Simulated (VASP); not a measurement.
# LaTe (Pm-3m) in VASP: single point with PBEsol

Aim: the single point of LaTe with PBEsol.

Program: VASP 6.6.1. These are calculated values, not measurements. Logs are shortened: lines on timing, memory, paths and dates and some standing lists are left out, and cuts for length are marked.

### 1 The cell of the first run

It takes space group Pm-3m (No. 221, cubic). The conventional cell has a = 3.936 Å, b = 3.936 Å, c = 3.936 Å, α = 90.00°, β = 90.00°, γ = 90.00°. Within 4.5 Å of La (site symmetry m-3m) lie 8 Te at 3.41 Å and 6 La at 3.94 Å. Te (site symmetry m-3m) has 8 La at 3.41 Å and 6 Te at 3.94 Å within 4.5 Å.

### 2 Single point, PBEsol

File INCAR:

```
PREC     = Accurate       # precision mode
ENCUT    = 520            # plane-wave cutoff, eV
EDIFF    = 1E-6           # SCF threshold, eV
ISMEAR   = 1              # smearing method
SIGMA    = 0.05           # smearing width, eV
LREAL    = F              # projectors in reciprocal space
LASPH    = T              # aspherical terms in the spheres
NELM     = 80             # most SCF steps
ALGO     = Normal         # electronic algorithm
ISIF     = 2              # what is computed and relaxed
LWAVE    = F              # write WAVECAR
LCHARG   = F              # write CHGCAR
GGA      = PS             # functional
NBANDS   = 16             # bands
```

File KPOINTS:

```
Automatic mesh
0
Gamma
  10 10 10
```

File POSCAR:

```
LaTe
1.0
    3.9360920000      0.0000000000      0.0000000000
    0.0000000000      3.9360920000      0.0000000000
    0.0000000000      0.0000000000      3.9360920000
La Te
1 1
Direct
    0.0000000000      0.0000000000      0.0000000000
    0.5000000000      0.5000000000      0.5000000000
```

Potentials or basis: VASP PAW PBE potentials, release 64 (La, Te).

Launch:

```console
> cat potpaw_PBE.64/La/POTCAR potpaw_PBE.64/Te/POTCAR > POTCAR
> mpirun -np 1 vasp_std > vasp.out
```

OUTCAR:

```text
PREC = Accurate
   ENCUT = 520
   EDIFF = 1E-6
   ISMEAR = 1
   LREAL = F
   LASPH = T
   NELM = 80
   ISIF = 2
   GGA = PS

 ion  position               nearest neighbor table
   1  0.000  0.000  0.000-   2 3.41   2 3.41   2 3.41   2 3.41   2 3.41   2 3.41   2 3.41   2 3.41

   2  0.500  0.500  0.500-   1 3.41   1 3.41   1 3.41   1 3.41   1 3.41   1 3.41   1 3.41   1 3.41

  LATTYP: Found a simple cubic cell.
 ALAT       =     3.9360920000

  Lattice vectors:

 A1 = (   3.9360920000,   0.0000000000,   0.0000000000)
 A2 = (   0.0000000000,   3.9360920000,   0.0000000000)
 A3 = (   0.0000000000,   0.0000000000,   3.9360920000)

Analysis of symmetry for initial positions (statically):
=====================================================================
 Subroutine PRICEL returns:
 Original cell was already a primitive cell.

 Routine SETGRP: Setting up the symmetry group for a
 simple cubic supercell.

 Subroutine GETGRP returns: Found 48 space group operations
 (whereof 48 operations were pure point group operations)
 out of a pool of 48 trial point group operations.

The static configuration has the point symmetry O_h .

Analysis of symmetry for dynamics (positions and initial velocities):
=====================================================================
 Subroutine PRICEL returns:
 Original cell was already a primitive cell.

 Routine SETGRP: Setting up the symmetry group for a
 simple cubic supercell.

 Subroutine GETGRP returns: Found 48 space group operations
 (whereof 48 operations were pure point group operations)
 out of a pool of 48 trial point group operations.

The dynamic configuration has the point symmetry O_h .

 Subroutine INISYM returns: Found 48 space group operations
 (whereof 48 operations are pure point group operations),
 and found     1 'primitive' translations

----------------------------------------------------------------------------------------

                                     Primitive cell

  volume of cell :      60.9812

  direct lattice vectors                    reciprocal lattice vectors
     3.936092000  0.000000000  0.000000000     0.254059102  0.000000000  0.000000000
     0.000000000  3.936092000  0.000000000     0.000000000  0.254059102  0.000000000
     0.000000000  0.000000000  3.936092000     0.000000000  0.000000000  0.254059102

  length of vectors
     3.936092000  3.936092000  3.936092000     0.254059102  0.254059102  0.254059102

  position of ions in fractional coordinates (direct lattice)
     0.000000000  0.000000000  0.000000000
     0.500000000  0.500000000  0.500000000

  ion indices of the primitive-cell ions
   primitive index   ion index
                 1           1
                 2           2

----------------------------------------------------------------------------------------

 KPOINTS: Automatic mesh

Automatic generation of k-mesh.
 Grid dimensions read from file:
 generate k-points for:   10   10   10

 Generating k-lattice:

  Cartesian coordinates                     Fractional coordinates (reciprocal lattice)
     0.025405910  0.000000000  0.000000000     0.100000000  0.000000000  0.000000000
     0.000000000  0.025405910  0.000000000     0.000000000  0.100000000  0.000000000
     0.000000000  0.000000000  0.025405910     0.000000000  0.000000000  0.100000000

  Length of vectors
     0.025405910  0.025405910  0.025405910

  Shift w.r.t. Gamma in fractional coordinates (k-lattice)
     0.000000000  0.000000000  0.000000000

 Subroutine IBZKPT returns following result:
 ===========================================

 Found     56 irreducible k-points:

 Following reciprocal coordinates:
            Coordinates               Weight
  0.000000  0.000000  0.000000      1.000000
  0.100000  0.000000  0.000000      6.000000
  0.200000  0.000000  0.000000      6.000000
  0.300000  0.000000  0.000000      6.000000
  0.400000  0.000000  0.000000      6.000000
  0.500000  0.000000  0.000000      3.000000
[... 16 lines left out ...]
  0.200000  0.100000  0.100000     24.000000
  0.300000  0.100000  0.100000     24.000000
 [... further k-points ...]
   k-points           NKPTS =     56   k-points in BZ     NKDIM =     56   number of bands    NBANDS=     16
   number of dos      NEDOS =    301   number of ions     NIONS =      2
   total plane-waves  NPLWV =  27000
   dimension x,y,z NGX =    30 NGY =   30 NGZ =   30
   dimension x,y,z NGXF=    60 NGYF=   60 NGZF=   60
   ions per type =               1   1
   NGX,Y,Z   is equivalent  to a cutoff of  12.67, 12.67, 12.67 a.u.
   NGXF,Y,Z  is equivalent  to a cutoff of  25.34, 25.34, 25.34 a.u.
 SYSTEM =  unknown system
   PREC   = accura    normal or accurate (medium, high low for compatibility)
   ISTART =      0    job   : 0-new  1-cont  2-samecut
   ICHARG =      2    charge: 1-file 2-atom 10-const
   ISPIN  =      1    spin polarized calculation?
   LNONCOLLINEAR =      F non collinear calculations
   LSORBIT =      F    spin-orbit coupling
   LASPH  =      T    aspherical Exc in radial PAW
   ENCUT  =  520.0 eV  38.22 Ry    6.18 a.u.   7.32  7.32  7.32*2*pi/ulx,y,z
   NELM   =     80;   NELMIN=  2; NELMDL= -5     # of ELM steps
   EDIFF  = 0.1E-05   stopping-criterion for ELM
   LREAL  =      F    real-space projection
   EDIFFG = 0.1E-04   stopping-criterion for IOM
   NSW    =      0    number of steps for IOM
   IBRION =     -1    ionic relax: 0-MD 1-quasi-New 2-CG
   NFREE  =      0    steps in history (QN), initial steepest desc. (CG)
   ISIF   =      2    stress and relaxation
   ISYM   =      2    0-nonsym 1-usesym 2-fastsym
   POTIM  = 0.5000    time-step for ionic-motion
   TEBEG  =    0.0;   TEEND  =   0.0 temperature during run
   PSTRESS=    0.0 pullay stress
   NELECT =      17.0000    total number of electrons
   NUPDOWN=      -1.0000    fix difference up-down
   EMIN   =  10.00;   EMAX   =-10.00  energy-range for DOS
   EFERMI =   0.00;   METHOD = LEGACY
   ISMEAR =     1;   SIGMA  =   0.05  broadening in eV -4-tet -1-fermi 0-gaus
   EFERMI_NEDOS =   21; number of points for ismear=-14 and -15
   IALGO  =     38    algorithm
   IMIX   =      4    mixing-type and parameters
     AMIX     =   0.40;   BMIX     =  1.00
     AMIX_MAG =   1.60;   BMIX_MAG =  1.00
  volume/ion in A,a.u.               =      30.49       205.76
  Fermi-wavevector in a.u.,A,eV,Ry     =   1.069447  2.020962 15.561210  1.143717
  Thomas-Fermi vector in A             =   2.205127
   LORBIT       =      0    0 simple, 1 ext, 2 COOP (PROOUT), +10 PAW based schemes
   GGA     = PS    functional components
   LHFCALC =     F    Hartree Fock is set to
   AEXX    =    0.0000 exact exchange contribution
   IVDW    =     0    specifies the selected vdW correction
   LEPSILON=     F    determine dielectric tensor
   LRPA    =     F    only Hartree local field effects (RPA)
 non-spin polarized calculation
 Methfessel and Paxton  Order N= 1 SIGMA  =   0.05
  energy-cutoff  :      520.00
  volume of cell :       60.98
 maximum number of plane-waves:      1657
 NGX is ok and might be reduce to    30
   NGX = 15   NGY = 15   NGZ = 15

 number of electron      17.0000000 magnetization

 Free energy of the ion-electron system (eV)
  ---------------------------------------------------
  ext. energy  EPLUGINS =         0.00000000
  ---------------------------------------------------
  free energy    TOTEN  =       -11.86466197 eV

  energy without entropy =      -11.86456691  energy(sigma->0) =      -11.86463029

 E-fermi :   8.9684     XC(G=0): -10.1627

 val. band max:        8.9243078435   @ k =   0.5000   0.3000   0.1000
 cond. band min:       8.9798369510   @ k =   0.3000   0.2000   0.1000
 fundamental gap:      0.0555291075
 Fermi energy:         8.9683827890

 k-point     1 :       0.0000    0.0000    0.0000
  band No.  band energies     occupation
      1     -24.2493      2.00000
      2      -7.7500      2.00000
      3      -7.7500      2.00000
      4      -7.7500      2.00000
      5      -3.2612      2.00000
      6       7.4770      2.00000
[... 8 lines left out ...]
     15      11.0121      0.00000
     16      11.0121      0.00000

 k-point     2 :       0.1000    0.0000    0.0000
  band No.  band energies     occupation
      1     -24.2454      2.00000
      2      -7.8262      2.00000
      3      -7.7433      2.00000
      4      -7.7433      2.00000
      5      -3.1586      2.00000
      6       6.6499      2.00000
[... 8 lines left out ...]
     15      10.9385      0.00000
     16      10.9397      0.00000

 k-point     3 :       0.2000    0.0000    0.0000
  band No.  band energies     occupation
      1     -24.2352      2.00000
      2      -8.0144      2.00000
      3      -7.7257      2.00000
      4      -7.7257      2.00000
      5      -2.8889      2.00000
      6       5.5523      2.00000
[... 8 lines left out ...]
     15      10.8331      0.00000
     16      10.8331      0.00000

 k-point     4 :       0.3000    0.0000    0.0000
  band No.  band energies     occupation
      1     -24.2224      2.00000
      2      -8.2288      2.00000
      3      -7.7038      2.00000
      4      -7.7038      2.00000
      5      -2.5433      2.00000
      6       4.5476      2.00000
[... 8 lines left out ...]
     15      10.7789      0.00000
     16      10.7789      0.00000
[... 324 lines left out ...]
 k-point    22 :       0.1000    0.1000    0.1000
  band No.  band energies     occupation
      1     -24.2376      2.00000
      2      -7.8453      2.00000
      3      -7.7910      2.00000
      4      -7.7910      2.00000
      5      -2.9819      2.00000
      6       6.5182      2.00000
[... 8 lines left out ...]
     15      10.8209      0.00000
     16      10.9829      0.00000

 k-point    23 :       0.2000    0.1000    0.1000
  band No.  band energies     occupation
      1     -24.2275      2.00000
      2      -7.9971      2.00000
      3      -7.7942      2.00000
      4      -7.7725      2.00000
      5      -2.7624      2.00000
      6       5.6029      2.00000
[... 8 lines left out ...]
     15      10.7775      0.00000
     16      10.8564      0.00000

 k-point    24 :       0.3000    0.1000    0.1000
  band No.  band energies     occupation
      1     -24.2149      2.00000
      2      -8.1991      2.00000
      3      -7.7680      2.00000
      4      -7.7493      2.00000
      5      -2.4853      2.00000
      6       4.6955      2.00000
[... 8 lines left out ...]
     15      10.7451      0.00000
     16      10.7906      0.00000

 [... further k-points ...]
[... 5 lines left out ...]
  --------------------------------------------------------------------------------------
  -------------------------------------------------------------------------------------
  Total       -1.1176763     -1.1176763     -1.1176763      0.0000000      0.0000000      0.0000000
  in kB      -29.3650612    -29.3650612    -29.3650612      0.0000000      0.0000000      0.0000000
  external PRESSURE =     -29.3650612 kB  Pullay stress =       0.0000000 kB

 VOLUME and BASIS-vectors are now :
 -----------------------------------------------------------------------------
  energy-cutoff  :      520.00
  volume of cell :       60.98
      direct lattice vectors                 reciprocal lattice vectors
     3.936092000  0.000000000  0.000000000     0.254059102  0.000000000  0.000000000
     0.000000000  3.936092000  0.000000000     0.000000000  0.254059102  0.000000000
     0.000000000  0.000000000  3.936092000     0.000000000  0.000000000  0.254059102

 POSITION                                       TOTAL-FORCE (eV/Angst)
 -----------------------------------------------------------------------------------
      0.00000      0.00000      0.00000         0.000000      0.000000      0.000000
      1.96805      1.96805      1.96805         0.000000      0.000000      0.000000
 -----------------------------------------------------------------------------------
    total drift:                                0.000000     -0.000000     -0.000000

  FREE ENERGIE OF THE ION-ELECTRON SYSTEM (eV)
  ---------------------------------------------------
  free  energy   TOTEN  =       -11.8646619746 eV

  energy  without entropy=      -11.8645669110  energy(sigma->0) =      -11.86463029
```

Wall time 93 s (1 thread of Intel Xeon 8259CL, shared host); peak memory 0.23 GiB.

What came out:

```
Free energy            : -11.8647 eV
Pressure               : -2.9 GPa
Band gap on the k mesh : zero (an odd number of electrons rules out a gap without spin polarisation)
```

Caveat: the PAW data sets were made with another functional, which shifts forces and pressure a little; spin-orbit coupling is left out, which moves the levels of the heavy elements.

The gap in the log of VASP goes by the Fermi energy; the results here count the filled bands.